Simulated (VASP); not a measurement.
# Ba2ScNbO6 (Fm-3m) in VASP: single point with r2SCAN

Aim: the single point of Ba2ScNbO6 with r2SCAN.

All numbers are computed with VASP 6.6.1; they aren't measurements. Logs are shortened: lines on timing, memory, paths and dates and some standing lists are left out, and cuts for length are marked.

## 1. The cell of the first run

Symmetry: Fm-3m, No. 225, cubic system. The conventional cell has a = 8.288 Å, b = 8.288 Å, c = 8.288 Å, α = 90.00°, β = 90.00°, γ = 90.00°. Ba (site symmetry -43m) has 12 O at 2.93 Å and 4 Sc at 3.59 Å and 4 Nb at 3.59 Å within 3.9 Å. Sc (site symmetry m-3m) has 6 O at 2.12 Å within 2.8 Å. Within 2.7 Å of Nb (site symmetry m-3m) lie 6 O at 2.02 Å. O (site symmetry 4mm) has 1 Nb at 2.02 Å and 1 Sc at 2.12 Å within 2.7 Å.

## 2. Single point, r2SCAN

POSCAR reads:

```
Ba2ScNbO6
1.0
    0.0000000000      4.1441703800      4.1441703800
    4.1441703800      0.0000000000      4.1441703800
    4.1441703800      4.1441703800      0.0000000000
Ba Sc Nb O
2 1 1 6
Direct
    0.2500000000      0.2500000000      0.2500000000
    0.7500000000      0.7500000000      0.7500000000
    0.5000000000      0.5000000000      0.5000000000
    0.0000000000      0.0000000000      0.0000000000
    0.7561754100      0.2438245900      0.2438245900
    0.2438245900      0.7561754100      0.7561754100
    0.2438245900      0.7561754100      0.2438245900
    0.7561754100      0.2438245900      0.7561754100
    0.2438245900      0.2438245900      0.7561754100
    0.7561754100      0.7561754100      0.2438245900
```

INCAR.step1 reads:

```
  PREC = Accurate
  ENCUT = 1480
  ISMEAR = 0
  SIGMA = 0.1
  LREAL = F
  LASPH = T
  NELM = 120
  NBANDS = 51
  GGA = PE
  ALGO = Normal
  EDIFF = 1E-5
  LWAVE = T
  LCHARG = F
  GGA_COMPAT = F
```

INCAR.step2 reads:

```
  PREC = Accurate
  ENCUT = 1480
  EDIFF = 1E-6
  ISMEAR = 0
  SIGMA = 0.1
  LREAL = F
  LASPH = T
  NELM = 120
  ALGO = Normal
  ISIF = 2
  LWAVE = F
  LCHARG = F
  METAGGA = R2SCAN
  LMIXTAU = T
  NBANDS = 51
  ISTART = 1
  GGA_COMPAT = F
```

KPOINTS reads:

```
regular mesh
0
Gamma
  4 4 4
```

Potentials or basis: VASP PAW PBE potentials, release 64 (Ba_sv, Sc_sv, Nb_sv, O_h).

The run is started by

```console
$ cat potpaw_PBE.64/Ba_sv/POTCAR potpaw_PBE.64/Sc_sv/POTCAR potpaw_PBE.64/Nb_sv/POTCAR potpaw_PBE.64/O_h/POTCAR > POTCAR
$ cp INCAR.step1 INCAR
$ mpirun -np 1 vasp_std > vasp.out
$ cp INCAR.step2 INCAR
$ mpirun -np 1 vasp_std > vasp.out
```

OUTCAR:

```text
PREC = Accurate
   ENCUT = 1480
   EDIFF = 1E-6
   ISMEAR = 0
   LREAL = F
   LASPH = T
   NELM = 120
   ISIF = 2
   METAGGA = R2SCAN
   ISTART = 1

 ion  position               nearest neighbor table
   1  0.250  0.250  0.250-   5 2.93   8 2.93  10 2.93   6 2.93   7 2.93  10 2.93   6 2.93   8 2.93
                             9 2.93   5 2.93   7 2.93   9 2.93   3 3.59   4 3.59   4 3.59   4 3.59
   2  0.750  0.750  0.750-   6 2.93   8 2.93  10 2.93   5 2.93   7 2.93  10 2.93   5 2.93   8 2.93
                             9 2.93   6 2.93   7 2.93   9 2.93   4 3.59   3 3.59   3 3.59   4 3.59
   3  0.500  0.500  0.500-   5 2.12   6 2.12   7 2.12   8 2.12   9 2.12  10 2.12   1 3.59   1 3.59
                             1 3.59   2 3.59   1 3.59   2 3.59   2 3.59   2 3.59
   4  0.000  0.000  0.000-   5 2.02   6 2.02   7 2.02   8 2.02   9 2.02  10 2.02   2 3.59   2 3.59
                             1 3.59   2 3.59   2 3.59   1 3.59   1 3.59   1 3.59
   5  0.756  0.244  0.244-   4 2.02   3 2.12   1 2.93   2 2.93   2 2.93   1 2.93
   6  0.244  0.756  0.756-   4 2.02   3 2.12   2 2.93   2 2.93   1 2.93   1 2.93
   7  0.244  0.756  0.244-   4 2.02   3 2.12   1 2.93   2 2.93   2 2.93   1 2.93
   8  0.756  0.244  0.756-   4 2.02   3 2.12   2 2.93   2 2.93   1 2.93   1 2.93
   9  0.244  0.244  0.756-   4 2.02   3 2.12   1 2.93   2 2.93   2 2.93   1 2.93
  10  0.756  0.756  0.244-   4 2.02   3 2.12   2 2.93   2 2.93   1 2.93   1 2.93

  LATTYP: Found a face centered cubic cell.
 ALAT       =     8.2883407600

  Lattice vectors:

 A1 = (   0.0000000000,   4.1441703800,   4.1441703800)
 A2 = (   4.1441703800,   0.0000000000,   4.1441703800)
 A3 = (   4.1441703800,   4.1441703800,   0.0000000000)

Analysis of symmetry for initial positions (statically):
=====================================================================
 Subroutine PRICEL returns:
 Original cell was already a primitive cell.

 Routine SETGRP: Setting up the symmetry group for a
 face centered cubic supercell.

 Subroutine GETGRP returns: Found 48 space group operations
 (whereof 48 operations were pure point group operations)
 out of a pool of 48 trial point group operations.

The static configuration has the point symmetry O_h .

Analysis of symmetry for dynamics (positions and initial velocities):
=====================================================================
 Subroutine PRICEL returns:
 Original cell was already a primitive cell.

 Routine SETGRP: Setting up the symmetry group for a
 face centered cubic supercell.

 Subroutine GETGRP returns: Found 48 space group operations
 (whereof 48 operations were pure point group operations)
 out of a pool of 48 trial point group operations.

The dynamic configuration has the point symmetry O_h .

 Subroutine INISYM returns: Found 48 space group operations
 (whereof 48 operations are pure point group operations),
 and found     1 'primitive' translations

----------------------------------------------------------------------------------------

                                     Primitive cell

  volume of cell :     142.3452

  direct lattice vectors                    reciprocal lattice vectors
     0.000000000  4.144170380  4.144170380    -0.120651410  0.120651410  0.120651410
     4.144170380  0.000000000  4.144170380     0.120651410 -0.120651410  0.120651410
     4.144170380  4.144170380  0.000000000     0.120651410  0.120651410 -0.120651410

  length of vectors
     5.860741956  5.860741956  5.860741956     0.208974372  0.208974372  0.208974372

  position of ions in fractional coordinates (direct lattice)
     0.250000000  0.250000000  0.250000000
     0.750000000  0.750000000  0.750000000
     0.500000000  0.500000000  0.500000000
     0.000000000  0.000000000  0.000000000
     0.756175410  0.243824590  0.243824590
     0.243824590  0.756175410  0.756175410
     0.243824590  0.756175410  0.243824590
     0.756175410  0.243824590  0.756175410
     0.243824590  0.243824590  0.756175410
     0.756175410  0.756175410  0.243824590

  ion indices of the primitive-cell ions
   primitive index   ion index
                 1           1
                 2           2
                 3           3
                 4           4
                 5           5
                 6           6
                 7           7
                 8           8
                 9           9
                10          10

----------------------------------------------------------------------------------------

 KPOINTS: regular mesh

Automatic generation of k-mesh.
 Grid dimensions read from file:
 generate k-points for:    4    4    4

 Generating k-lattice:

  Cartesian coordinates                     Fractional coordinates (reciprocal lattice)
    -0.030162853  0.030162853  0.030162853     0.250000000  0.000000000  0.000000000
     0.030162853 -0.030162853  0.030162853     0.000000000  0.250000000  0.000000000
     0.030162853  0.030162853 -0.030162853     0.000000000  0.000000000  0.250000000

  Length of vectors
     0.052243593  0.052243593  0.052243593

  Shift w.r.t. Gamma in fractional coordinates (k-lattice)
     0.000000000  0.000000000  0.000000000

 Subroutine IBZKPT returns following result:
 ===========================================

 Found      8 irreducible k-points:

 Following reciprocal coordinates:
            Coordinates               Weight
  0.000000  0.000000  0.000000      1.000000
  0.250000  0.000000  0.000000      8.000000
  0.500000  0.000000  0.000000      4.000000
  0.250000  0.250000  0.000000      6.000000
  0.500000  0.250000  0.000000     24.000000
 -0.250000  0.250000  0.000000     12.000000
  0.500000  0.500000  0.000000      3.000000
 -0.250000  0.500000  0.250000      6.000000
   k-points           NKPTS =      8   k-points in BZ     NKDIM =      8   number of bands    NBANDS=     51
   number of dos      NEDOS =    301   number of ions     NIONS =     10
   total plane-waves  NPLWV = 512000
   dimension x,y,z NGX =    80 NGY =   80 NGZ =   80
   dimension x,y,z NGXF=   160 NGYF=  160 NGZF=  160
   ions per type =               2   1   1   6
   NGX,Y,Z   is equivalent  to a cutoff of  22.69, 22.69, 22.69 a.u.
   NGXF,Y,Z  is equivalent  to a cutoff of  45.39, 45.39, 45.39 a.u.
 SYSTEM =  unknown system
   PREC   = accura    normal or accurate (medium, high low for compatibility)
   ISTART =      1    job   : 0-new  1-cont  2-samecut
   ICHARG =      0    charge: 1-file 2-atom 10-const
   ISPIN  =      1    spin polarized calculation?
   LNONCOLLINEAR =      F non collinear calculations
   LSORBIT =      F    spin-orbit coupling
   LASPH  =      T    aspherical Exc in radial PAW
   ENCUT  = 1480.0 eV 108.78 Ry   10.43 a.u.  18.38 18.38 18.38*2*pi/ulx,y,z
   NELM   =    120;   NELMIN=  2; NELMDL=  0     # of ELM steps
   EDIFF  = 0.1E-05   stopping-criterion for ELM
   LREAL  =      F    real-space projection
   EDIFFG = 0.1E-04   stopping-criterion for IOM
   NSW    =      0    number of steps for IOM
   IBRION =     -1    ionic relax: 0-MD 1-quasi-New 2-CG
   NFREE  =      0    steps in history (QN), initial steepest desc. (CG)
   ISIF   =      2    stress and relaxation
   ISYM   =      2    0-nonsym 1-usesym 2-fastsym
   POTIM  = 0.5000    time-step for ionic-motion
   TEBEG  =    0.0;   TEEND  =   0.0 temperature during run
   PSTRESS=    0.0 pullay stress
   NELECT =      80.0000    total number of electrons
   NUPDOWN=      -1.0000    fix difference up-down
   EMIN   =  10.00;   EMAX   =-10.00  energy-range for DOS
   EFERMI =   0.00;   METHOD = LEGACY
   ISMEAR =     0;   SIGMA  =   0.10  broadening in eV -4-tet -1-fermi 0-gaus
   EFERMI_NEDOS =   21; number of points for ismear=-14 and -15
   IALGO  =     38    algorithm
   IMIX   =      4    mixing-type and parameters
     AMIX     =   0.40;   BMIX     =  1.00
     AMIX_MAG =   1.60;   BMIX_MAG =  1.00
  volume/ion in A,a.u.               =      14.23        96.06
  Fermi-wavevector in a.u.,A,eV,Ry     =   1.351006  2.553031 24.833582  1.825217
  Thomas-Fermi vector in A             =   2.478463
   LORBIT       =      0    0 simple, 1 ext, 2 COOP (PROOUT), +10 PAW based schemes
   METAGGA = R2SCAN    functional components
   LHFCALC =     F    Hartree Fock is set to
   AEXX    =    0.0000 exact exchange contribution
   IVDW    =     0    specifies the selected vdW correction
   LEPSILON=     F    determine dielectric tensor
   LRPA    =     F    only Hartree local field effects (RPA)
 non-spin polarized calculation
 Gauss-broadening in eV      SIGMA  =   0.10
  energy-cutoff  :     1480.00
  volume of cell :      142.35
 maximum number of plane-waves:     18456
 NGX is ok and might be reduce to    80
   NGX = 37   NGY = 37   NGZ = 37

 number of electron      80.0000001 magnetization

 Free energy of the ion-electron system (eV)
  ---------------------------------------------------
  ext. energy  EPLUGINS =         0.00000000
  ---------------------------------------------------
  free energy    TOTEN  =      -159.14563694 eV

  energy without entropy =     -159.14563694  energy(sigma->0) =     -159.14563694

 E-fermi :   3.8285     XC(G=0): -11.4671

 val. band max:        3.2294992551   @ k =   0.0000   0.0000   0.0000
 cond. band min:       6.3214127276   @ k =   0.0000   0.0000   0.0000
 fundamental gap:      3.0919134726
 Fermi energy:         3.8284914513

 k-point     1 :       0.0000    0.0000    0.0000
  band No.  band energies     occupation
      1     -53.2012      2.00000
      2     -45.9358      2.00000
      3     -28.5784      2.00000
      4     -28.5784      2.00000
      5     -28.5784      2.00000
      6     -23.6942      2.00000
[... 43 lines left out ...]
     50       9.6236      0.00000
     51      10.0947      0.00000
[... 376 lines left out ...]
     50      10.9507      0.00000
     51      11.7436      0.00000

------------------------ aborting loop because EDIFF is reached ----------------------------------------

  FORCE on cell =-STRESS in cart. coord.  units (eV):
  Direction    XX          YY          ZZ          XY          YZ          ZX
  --------------------------------------------------------------------------------------
  -------------------------------------------------------------------------------------
  Total       -1.9454889     -1.9454889     -1.9454889      0.0000000      0.0000000     -0.0000000
  in kB      -21.8976014    -21.8976014    -21.8976014      0.0000000      0.0000000     -0.0000000
  external PRESSURE =     -21.8976014 kB  Pullay stress =       0.0000000 kB

 VOLUME and BASIS-vectors are now :
 -----------------------------------------------------------------------------
  energy-cutoff  :     1480.00
  volume of cell :      142.35
      direct lattice vectors                 reciprocal lattice vectors
     0.000000000  4.144170380  4.144170380    -0.120651410  0.120651410  0.120651410
     4.144170380  0.000000000  4.144170380     0.120651410 -0.120651410  0.120651410
     4.144170380  4.144170380  0.000000000     0.120651410  0.120651410 -0.120651410

 POSITION                                       TOTAL-FORCE (eV/Angst)
 -----------------------------------------------------------------------------------
      2.07209      2.07209      2.07209        -0.000000      0.000000     -0.000000
      6.21626      6.21626      6.21626         0.000000      0.000000     -0.000000
      4.14417      4.14417      4.14417        -0.000000      0.000000     -0.000000
      0.00000      0.00000      0.00000         0.000000      0.000000     -0.000000
      2.02090      4.14417      4.14417        -0.480535      0.000000     -0.000000
      6.26744      4.14417      4.14417         0.480535      0.000000     -0.000000
      4.14417      2.02090      4.14417         0.000000     -0.480535     -0.000000
      4.14417      6.26744      4.14417         0.000000      0.480535     -0.000000
      4.14417      4.14417      2.02090         0.000000      0.000000     -0.480535
      4.14417      4.14417      6.26744         0.000000      0.000000      0.480535
 -----------------------------------------------------------------------------------
    total drift:                               -0.000000      0.000000     -0.000000

  FREE ENERGIE OF THE ION-ELECTRON SYSTEM (eV)
  ---------------------------------------------------
  free  energy   TOTEN  =      -159.1456369419 eV

  energy  without entropy=     -159.1456369419  energy(sigma->0) =     -159.14563694
```

It took 27 min on 1 thread of Intel Xeon Platinum 8488C (Sapphire Rapids), shared host; peak memory 1.3 GiB.

Results:

```
Free energy            : -159.1456 eV
Pressure               : -2.2 GPa
Largest force          : 0.481 eV/Å
Band gap on the k mesh : 3.09 eV
```

Forces in eV/Å, atoms in the order of the input:
```
Ba   0.000  0.000  0.000
Ba   0.000  0.000  0.000
Sc   0.000  0.000  0.000
Nb   0.000  0.000  0.000
O   -0.481  0.000  0.000
O    0.481  0.000  0.000
O    0.000 -0.481  0.000
O    0.000  0.481  0.000
O    0.000  0.000 -0.481
O    0.000  0.000  0.481
```

Caveat: the PAW data sets were made with another functional, which shifts forces and pressure a little; spin-orbit coupling is left out, which moves the levels of the heavy elements.
